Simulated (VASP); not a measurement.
# B2O: B into a neighbouring B vacancy, part 2 of 5

How hard is this move in B2O: B into a neighbouring B vacancy? Both ends are relaxed first, then a band of images between them. The start is a cell from a database of measured crystal structures.

VASP 6.6.1; PBE; plane waves and PAW (O, B).

So far. Step 2 (Relax the host): The run ended after 21 ionic steps, 1.772 eV below its first step, once forces and stress met EDIFFG = -0.02. Step 2 (Relax the host): An edge changed by 25 % against the database cell. In a metal the coarse mesh may share the blame.

## Step 3: Relax the start

System of this step: B15O8. The cell holds 23 atoms: 8 O and 15 B. Cell: a = 5.166 Å, b = 5.166 Å, c = 8.829 Å, α = 90.0°, β = 90.0°, γ = 120.0°. It derives from B2O. Nearest the centre at fractional (0.250, 0.250, 1.000): B12 at 0.81 Å, B13 at 1.96 Å, B10 at 1.98 Å, B14 at 1.99 Å, B9 at 2.01 Å, B15 at 2.68 Å, B11 at 2.68 Å, O5 at 3.09 Å.

A path needs two true minima; the start is relaxed with symmetry off.

Contents of INCAR:

```
SYSTEM = B15O8
PREC = Normal
ENCUT = 400
EDIFF = 1E-05
NELM = 120
ISMEAR = 1
SIGMA = 0.15
LREAL = Auto
ALGO = Fast
GGA = PE
NBANDS = 69
LORBIT = 11
LWAVE = .FALSE.
LCHARG = .FALSE.
KPAR = 3
IBRION = 2
NSW = 60
ISIF = 2
EDIFFG = -0.05
POTIM = 0.4
MAXMIX = 40
ISYM = 0
```

Contents of POSCAR:

```
B15O8
1.0
    5.1655771848      0.0000000000      0.0000000000
   -2.5827885924      4.4735210672      0.0000000000
    0.0000000000      0.0000000000      8.8289920013
O B
8 15
Direct
    0.1698413192      0.3370065838      0.6601657046
    0.1636449335      0.8373809542      0.6604283337
    0.6658867168      0.3359313679      0.6602430301
    0.6678690185      0.8334604021      0.6606556267
    0.3301177772      0.1659383367      0.3394906951
    0.3357407304      0.6668442543      0.3399203309
    0.8297310312      0.1655168241      0.3406012669
    0.8351589771      0.6724521040      0.3428633193
    0.1519469764      0.8248880249      0.9733113446
    0.6655096088      0.3342884781      0.9741995412
    0.6723806971      0.8283617651      0.9728518745
    0.3426881283      0.1695579148      0.0277947642
    0.3276591445      0.6592985324      0.0266721023
    0.8310118194      0.1611794808      0.0247450615
    0.8309425210      0.6624429171      0.0260701430
    0.0004492383      0.0001590972      0.5969347963
    0.0042909573      0.5039841858      0.5988084869
    0.4984675068      0.0032710354      0.5969457865
    0.5010080727      0.4952083050      0.6001531906
   -0.0028691042     -0.0055828457      0.4012072540
    0.0008192635      0.5012195822      0.3996934036
    0.4961586370      0.0008922928      0.4008610081
    0.5026096383      0.5033956229      0.3981833802
```

Contents of KPOINTS:

```
Automatic mesh
0
Gamma
4 4 2
0 0 0
```

The projector-augmented-wave data sets are O and B (PBE family, release 64).

The run is started by

```console
> mpirun -np 3 vasp_std
```

The log of the run:

```text
[banner, memory and clock lines left out]
running    3 mpi-ranks, on    1 nodes
 distrk:  each k-point on    1 cores,    3 groups
 distr:  one band on    1 cores,    1 groups

 POSCAR found type information on POSCAR O B
 POSCAR found :  2 types and      23 ions
 LDA part: xc-table for (Slater+PW92), standard interpolation
 POSCAR, INCAR and KPOINTS ok, starting setup
 FFT: planning ... GRIDC
 FFT: planning ... GRID_SOFT
 FFT: planning ... GRID
 WAVECAR not read
 entering main loop
       N       E                     dE             d eps       ncg     rms          rms(c)
DAV:   1     0.334441865051E+03    0.33444E+03   -0.40197E+04  2760   0.102E+03
DAV:   2    -0.136946482276E+03   -0.47139E+03   -0.44564E+03  3355   0.251E+02
DAV:   3    -0.165355669547E+03   -0.28409E+02   -0.28003E+02  3440   0.599E+01
DAV:   4    -0.165748150307E+03   -0.39248E+00   -0.39110E+00  3408   0.733E+00
DAV:   5    -0.165756224067E+03   -0.80738E-02   -0.80665E-02  3408   0.979E-01    0.205E+01
RMM:   6    -0.153466129762E+03    0.12290E+02   -0.19264E+01  2760   0.125E+01    0.932E+00
RMM:   7    -0.152187866101E+03    0.12783E+01   -0.39519E+00  2760   0.626E+00    0.483E+00
RMM:   8    -0.151964447758E+03    0.22342E+00   -0.59544E-01  2760   0.217E+00    0.182E+00
RMM:   9    -0.151968931090E+03   -0.44833E-02   -0.13441E-01  2760   0.110E+00    0.630E-01
RMM:  10    -0.151967791569E+03    0.11395E-02   -0.18890E-02  2769   0.429E-01    0.326E-01
RMM:  11    -0.151967815308E+03   -0.23739E-04   -0.69887E-03  2762   0.276E-01    0.120E-01
RMM:  12    -0.151967693590E+03    0.12172E-03   -0.14111E-03  2810   0.120E-01    0.330E-02
RMM:  13    -0.151967713854E+03   -0.20264E-04   -0.31288E-04  2835   0.566E-02    0.194E-02
RMM:  14    -0.151967717622E+03   -0.37682E-05   -0.79491E-05  2610   0.261E-02
   1 F= -.15196772E+03 E0= -.15196723E+03  d E =-.151968E+03
 curvature:   0.00 expect dE= 0.000E+00 dE for cont linesearch  0.000E+00
 trial: gam= 0.00000 g(F)=  0.132E+01 g(S)=  0.000E+00 ort = 0.000E+00 (trialstep = 0.100E+01)
 search vector abs. value=  0.132E+01
 bond charge predicted
       N       E                     dE             d eps       ncg     rms          rms(c)
DAV:   1    -0.153085369448E+03   -0.11177E+01   -0.59566E+01  2840   0.278E+01    0.299E+00
RMM:   2    -0.152894917548E+03    0.19045E+00   -0.12646E+00  2760   0.406E+00    0.139E+00
RMM:   3    -0.152873767270E+03    0.21150E-01   -0.18417E-01  2760   0.147E+00    0.616E-01
RMM:   4    -0.152871196671E+03    0.25706E-02   -0.36044E-02  2760   0.632E-01    0.171E-01
RMM:   5    -0.152871429039E+03   -0.23237E-03   -0.49105E-03  2765   0.241E-01    0.848E-02
RMM:   6    -0.152871443715E+03   -0.14676E-04   -0.10335E-03  2800   0.101E-01    0.284E-02
RMM:   7    -0.152871460405E+03   -0.16689E-04   -0.22959E-04  2780   0.437E-02    0.106E-02
RMM:   8    -0.152871463694E+03   -0.32896E-05   -0.55771E-05  2244   0.203E-02
   2 F= -.15287146E+03 E0= -.15287497E+03  d E =-.903746E+00
[... from here on, the cycles between the ionic steps are left out ...]
   3 F= -.15303966E+03 E0= -.15303836E+03  d E =-.107194E+01
   4 F= -.15341903E+03 E0= -.15341898E+03  d E =-.379372E+00
   5 F= -.15446331E+03 E0= -.15446251E+03  d E =-.142365E+01
   6 F= -.15507698E+03 E0= -.15507683E+03  d E =-.203732E+01
   7 F= -.15514489E+03 E0= -.15514467E+03  d E =-.210523E+01
   8 F= -.15588589E+03 E0= -.15588660E+03  d E =-.741006E+00
   9 F= -.15658142E+03 E0= -.15657827E+03  d E =-.143654E+01
  10 F= -.15702635E+03 E0= -.15702258E+03  d E =-.444922E+00
  11 F= -.15784224E+03 E0= -.15783883E+03  d E =-.126081E+01
  12 F= -.15703038E+03 E0= -.15702844E+03  d E =-.448958E+00
  13 F= -.15794800E+03 E0= -.15794583E+03  d E =-.136657E+01
  14 F= -.15823739E+03 E0= -.15823584E+03  d E =-.289386E+00
  15 F= -.15828307E+03 E0= -.15828170E+03  d E =-.335069E+00
  16 F= -.15835465E+03 E0= -.15835417E+03  d E =-.715849E-01
  17 F= -.15836317E+03 E0= -.15836324E+03  d E =-.801045E-01
  18 F= -.15840808E+03 E0= -.15841052E+03  d E =-.449031E-01
  19 F= -.15844714E+03 E0= -.15845115E+03  d E =-.839643E-01
  20 F= -.15847189E+03 E0= -.15847592E+03  d E =-.247582E-01
  21 F= -.15855329E+03 E0= -.15855467E+03  d E =-.106155E+00
  22 F= -.15873591E+03 E0= -.15873275E+03  d E =-.288778E+00
  23 F= -.15910803E+03 E0= -.15910691E+03  d E =-.660890E+00
  24 F= -.15872642E+03 E0= -.15872674E+03  d E =-.279279E+00
  25 F= -.15920764E+03 E0= -.15920844E+03  d E =-.760506E+00
  26 F= -.15921782E+03 E0= -.15921901E+03  d E =-.770680E+00
  27 F= -.15924360E+03 E0= -.15924440E+03  d E =-.257839E-01
  28 F= -.15930105E+03 E0= -.15930041E+03  d E =-.832355E-01
  29 F= -.15930945E+03 E0= -.15930808E+03  d E =-.916360E-01
  30 F= -.15932504E+03 E0= -.15932377E+03  d E =-.107221E+00
  31 F= -.15938099E+03 E0= -.15937959E+03  d E =-.559526E-01
  32 F= -.15953281E+03 E0= -.15953108E+03  d E =-.207771E+00
  33 F= -.15976708E+03 E0= -.15976500E+03  d E =-.442045E+00
  34 F= -.15997741E+03 E0= -.15997533E+03  d E =-.652374E+00
  35 F= -.15998100E+03 E0= -.15997882E+03  d E =-.655965E+00
  36 F= -.16008755E+03 E0= -.16008485E+03  d E =-.106551E+00
  37 F= -.16029963E+03 E0= -.16029762E+03  d E =-.318623E+00
  38 F= -.16014700E+03 E0= -.16014247E+03  d E =-.165998E+00
  39 F= -.16034064E+03 E0= -.16033811E+03  d E =-.359639E+00
  40 F= -.16041936E+03 E0= -.16041621E+03  d E =-.787157E-01
  41 F= -.16046650E+03 E0= -.16046268E+03  d E =-.125860E+00
  42 F= -.16050176E+03 E0= -.16049899E+03  d E =-.352569E-01
  43 F= -.16052624E+03 E0= -.16052612E+03  d E =-.597418E-01
  44 F= -.16054318E+03 E0= -.16054403E+03  d E =-.169400E-01
  45 F= -.16054662E+03 E0= -.16054800E+03  d E =-.203786E-01
  46 F= -.16055401E+03 E0= -.16055528E+03  d E =-.738818E-02
  47 F= -.16055568E+03 E0= -.16055687E+03  d E =-.905460E-02
  48 F= -.16056063E+03 E0= -.16056158E+03  d E =-.495213E-02
  49 F= -.16056305E+03 E0= -.16056362E+03  d E =-.737620E-02
  50 F= -.16056679E+03 E0= -.16056718E+03  d E =-.373821E-02
  51 F= -.16056774E+03 E0= -.16056798E+03  d E =-.468743E-02
  52 F= -.16057164E+03 E0= -.16057187E+03  d E =-.389690E-02
  53 F= -.16057340E+03 E0= -.16057378E+03  d E =-.566034E-02
  54 F= -.16057618E+03 E0= -.16057688E+03  d E =-.277501E-02
  55 F= -.16057619E+03 E0= -.16057693E+03  d E =-.279032E-02
  56 F= -.16057732E+03 E0= -.16057817E+03  d E =-.113151E-02
  57 F= -.16057738E+03 E0= -.16057825E+03  d E =-.119201E-02
 curvature:  -1.72 expect dE=-0.885E-03 dE for cont linesearch -0.241E-07
 trial: gam= 0.29014 g(F)=  0.514E-03 g(S)=  0.000E+00 ort =-0.799E-05 (trialstep = 0.109E+01)
 search vector abs. value=  0.893E-03
 bond charge predicted
       N       E                     dE             d eps       ncg     rms          rms(c)
DAV:   1    -0.160577745215E+03   -0.36422E-03   -0.40581E-02  2896   0.696E-01    0.524E-02
RMM:   2    -0.160577735237E+03    0.99778E-05   -0.63478E-04  2760   0.908E-02    0.222E-02
RMM:   3    -0.160577734262E+03    0.97561E-06   -0.75811E-05  2343   0.305E-02
  58 F= -.16057773E+03 E0= -.16057862E+03  d E =-.351170E-03
 trial-energy change:   -0.000351  1 .order   -0.000342   -0.000557   -0.000126
 step:   1.4062(harm=  1.4062)  dis= 0.00474  next Energy=  -160.577743 (dE=-0.360E-03)
 reached required accuracy - stopping structural energy minimisation
```

Elapsed: 25 min, on 3 MPI ranks of AMD EPYC 7R43, shared host; peak memory 0.7 GiB.

OUTCAR, selected parts (step 3):

```text
 Found     20 irreducible k-points:

   k-points           NKPTS =     20   k-points in BZ     NKDIM =     20   number of bands    NBANDS=     69

   dimension x,y,z NGX =    28 NGY =   28 NGZ =   48
   dimension x,y,z NGXF=    56 NGYF=   56 NGZF=   96

   ENCUT  =  400.0 eV  29.40 Ry    5.42 a.u.   8.42  8.42 14.40*2*pi/ulx,y,z

   NELECT =      93.0000    total number of electrons

 E-fermi :   4.9057

 k-point     1 :       0.0000    0.0000    0.0000
  band No.  band energies     occupation
    ...
     41       1.4954      2.00000
     42       1.4979      2.00000
     43       1.5144      2.00000
     44       2.8866      2.00000
     45       4.8662      1.42940
     46       5.5085     -0.00000
     47       5.9476     -0.00000
     48       6.2401     -0.00000
     49       6.3545     -0.00000
     50       7.0656     -0.00000
    ...

 k-point     2 :       0.2500   -0.0000    0.0000
  band No.  band energies     occupation
    ...
     43       2.0876      2.00000
     44       3.0558      2.00000
     45       3.6838      2.00000
     46       4.0209      2.00000
     47       4.6640      2.04506
     48       6.0840     -0.00000
     49       6.1447     -0.00000
     50       7.4886     -0.00000
     51       7.9129      0.00000
     52       8.0360      0.00000
    ...

  Total      -28.3972737    -37.9655562      3.4186912      8.3103794      0.0369194      0.0815652
  in kB     -223.0014894   -298.1404370     26.8467054     65.2607358      0.2899254      0.6405252
  external PRESSURE =    -164.7650737 kB  Pullay stress =       0.0000000 kB

  energy-cutoff  :      400.00
  volume of cell :      204.02
      direct lattice vectors                 reciprocal lattice vectors
     5.165577185  0.000000000  0.000000000     0.193589209  0.111768782  0.000000000
    -2.582788592  4.473521067  0.000000000     0.000000000  0.223537564  0.000000000
     0.000000000  0.000000000  8.828992001     0.000000000  0.000000000  0.113263213

 POSITION                                       TOTAL-FORCE (eV/Angst)
 -----------------------------------------------------------------------------------
     -0.00595      1.49523      5.82085         0.000957     -0.002655     -0.001319
     -1.29564      3.73300      5.84871         0.005028     -0.004890      0.001690
      2.57818      1.49917      5.83350         0.004115     -0.005479      0.004312
      1.28956      3.73141      5.83313         0.000475     -0.006096      0.005113
      1.28838      0.74900      3.02284        -0.001552      0.003303      0.005493
     -0.00434      2.98848      3.02273         0.000530     -0.003419      0.004938
      3.87245      0.75165      3.02458         0.001508      0.000358      0.001445
      2.57930      2.98721      3.00866        -0.000858      0.000415      0.000328
     -0.64484      4.08212      0.11158         0.018910     -0.010319      0.011927
      2.74880      1.06894      8.81482         0.016826      0.018798      0.012927
      1.02720      4.05479      8.81351        -0.007784     -0.007627      0.008294
      0.94383      1.02532      0.01699         0.017630     -0.000026     -0.009548
      0.08597      2.51360      0.01242        -0.015055     -0.001750      0.007158
      4.43139      1.04843      8.62007        -0.005976      0.009853     -0.022890
      1.75674      2.48629      0.11081        -0.006586     -0.012131     -0.015849
      5.16327      0.00064      5.29114        -0.005380      0.002323     -0.004456
      3.86775      2.24505      5.29135        -0.009907      0.003901     -0.006792
      2.57836      0.00447      5.29637        -0.004060      0.005734      0.002329
      1.29007      2.24291      5.28664        -0.002639      0.005500     -0.000791
      5.16414      0.00123      3.55868        -0.000735     -0.001962     -0.003620
      3.86860      2.24518      3.55876        -0.004891      0.001769     -0.000289
      2.57865      0.00442      3.56469        -0.001677      0.003430      0.002929
      1.28965      2.24269      3.55738         0.001124      0.000970     -0.003329
 -----------------------------------------------------------------------------------
    total drift:                                0.007694     -0.025237     -0.009629

  FREE ENERGIE OF THE ION-ELECTRON SYSTEM (eV)
  ---------------------------------------------------
  free  energy   TOTEN  =      -160.5777342618 eV

  energy  without entropy=     -160.5803839460  energy(sigma->0) =     -160.57861749

 total charge
# of ion       s       p       d       tot
------------------------------------------
    1        1.573   3.576   0.000   5.148
    2        1.572   3.570   0.000   5.142
    3        1.572   3.576   0.000   5.148
    4        1.572   3.576   0.000   5.148
    5        1.572   3.577   0.000   5.149
    6        1.572   3.577   0.000   5.149
    7        1.572   3.575   0.000   5.147
    8        1.573   3.572   0.000   5.145
    9        0.705   1.239   0.000   1.944
   10        0.687   1.288   0.000   1.975
   11        0.687   1.287   0.000   1.974
   12        0.688   1.289   0.000   1.977
   13        0.688   1.290   0.000   1.978
   14        0.742   1.228   0.000   1.970
   15        0.703   1.243   0.000   1.946
   16        0.655   1.168   0.000   1.823
   17        0.655   1.168   0.000   1.823
   18        0.655   1.165   0.000   1.820
   19        0.656   1.169   0.000   1.825
   20        0.655   1.169   0.000   1.823
   21        0.655   1.169   0.000   1.823
   22        0.655   1.168   0.000   1.823
   23        0.655   1.169   0.000   1.824
--------------------------------------------------
tot         22.719  46.806   0.000  69.526

[... 1 part as in an earlier step ...]

[... 7 further parts left out ...]
```

CONTCAR:

```
B15O8
   1.00000000000000
     5.1655771848000001    0.0000000000000000    0.0000000000000000
    -2.5827885924000000    4.4735210672000001    0.0000000000000000
     0.0000000000000000    0.0000000000000000    8.8289920012999996
  O               B
     8    15
Direct
     0.1659691308304870    0.3342406832196121    0.6592885940330958
     0.1664107085920781    0.8344646303461950    0.6624438112321597
     0.6666674555574454    0.3351207851433043    0.6607204816742588
     0.6667009115205039    0.8341111358351476    0.6606788620820707
     0.3331320376115566    0.1674293099871438    0.3423766676449383
     0.3331795860376177    0.6680383444503020    0.3423642913273507
     0.8336752689106551    0.1680220149195920    0.3425735329265431
     0.8332007566254340    0.6677530013251356    0.3407708182661974
     0.3314200763998367    0.9125079445769948    0.0126377839618635
     0.6516111841374987    0.2389474003909826    0.9983951623498145
     0.6520545187653738    0.9063979144651095    0.9982463708410899
     0.2973135466372807    0.2291971530396318    0.0019240648023984
     0.2975847998006275    0.5618835202396314    0.0014063467232025
     0.9750509031899688    0.2343638966194118    0.9763369170580918
     0.6179760221272581    0.5557795063495532    0.0125510292920332
     0.9996252453640332    0.0001424186362938    0.5992912610963542
     0.9996823423389921    0.5018534272603883    0.5993156830764224
     0.4996424404509994    0.0009983021132833    0.5998840343367206
     0.5004302202765579    0.5013739820284905    0.5987820119437740
     0.9998589128818617    0.0002739167732906    0.4030678362180544
     0.9998593252048846    0.5018817306041690    0.4030763967042272
     0.4996922278431094    0.0009877685559718    0.4037486160953899
     0.5003259879959331    0.5013264290203813    0.4029198711139318
```

This run has no spin polarisation. Its electron count is odd, so without a moment it is a metal by construction.

Step by step (22 of 58):

```
step  energy less that of the first step (eV)  largest force (eV/Å)
   1                                   0.0000                2.5212
   4                                  -1.4513                5.5151
   6                                  -3.1093                4.8676
   9                                  -4.6137                2.9570
  12                                  -5.0627                3.9300
  15                                  -6.3153                0.6269
  17                                  -6.3955                0.7237
  20                                  -6.5042                1.3013
  23                                  -7.1403                2.8378
  25                                  -7.2399                2.9081
  28                                  -7.3333                2.6615
  31                                  -7.4133                2.3615
  34                                  -8.0097                2.2400
  36                                  -8.1198                2.0309
  39                                  -8.3729                1.3944
  42                                  -8.5340                0.4758
  44                                  -8.5755                0.2943
  47                                  -8.5880                0.2311
  50                                  -8.5991                0.1487
  53                                  -8.6057                0.1757
  55                                  -8.6085                0.0897
  58                                  -8.6100                0.0283
```

The atoms that moved most (Å):

```csv
atom,dx,dy,dz,length
B15,-0.825,-0.477,-0.119,0.960
B9,0.701,0.392,0.347,0.875
B14,0.555,0.327,-0.427,0.773
B12,-0.388,0.267,-0.228,0.524
B11,-0.307,0.349,0.224,0.516
B10,0.174,-0.427,0.214,0.508
B13,0.096,-0.436,-0.223,0.499
B23,-0.006,-0.009,0.042,0.043
```

The relaxed structure:

```xyz
23
Lattice="5.1656 0.0000 0.0000 -2.5828 4.4735 0.0000 0.0000 0.0000 8.8290" Properties=species:S:1:pos:R:3 pbc="T T T"
O    -0.0059    1.4952    5.8209
O    -1.2956    3.7330    5.8487
O     2.5782    1.4992    5.8335
O     1.2896    3.7314    5.8331
O     1.2884    0.7490    3.0228
O    -0.0043    2.9885    3.0227
O     3.8724    0.7517    3.0246
O     2.5793    2.9872    3.0087
B    -0.6448    4.0821    8.9406
B     2.7488    1.0689    8.8148
B     1.0272    4.0548    8.8135
B     0.9438    1.0253    0.0170
B     0.0860    2.5136    0.0124
B     4.4314    1.0484   -0.2089
B     1.7567    2.4863    0.1108
B    -0.0023    0.0006    5.2911
B    -1.2978    2.2451    5.2914
B     2.5784    0.0045    5.2964
B     1.2901    2.2429    5.2866
B    -0.0014    0.0012    3.5587
B    -1.2970    2.2452    3.5588
B     2.5786    0.0044    3.5647
B     1.2897    2.2427    3.5574
```

Numbers from this step:

| Quantity | Value |
| --- | --- |
| electronic cycles | 370 |
| electrons | 93 |
| free energy (TOTEN) | -160.5777 eV |
| energy at zero smearing | -160.5786 eV |
| Fermi energy | 4.906 eV |

The run ended after 58 ionic steps, 8.610 eV below its first step, once the forces on the free atoms met EDIFFG = -0.05.

B moved by 0.96 Å, so this state is no longer the site that was set up, and the path will join the minima actually found.

(Part 2 of 5 ends here.)

[Lines on the potential files, build, host, timing and source positions are cut from VASP's logs without a mark.]

[Logs are printed without paths, hosts, clocks, repeated set-up lines and the standing remarks that a program may print on its own settings, such as how far it seeks lower states.]

[Hosts, paths, dates, database ids (printed as entryN), source tags and the programs' standing remarks are cut or masked in the printed files.]

[Runs that stopped without an error message from VASP are left out.]
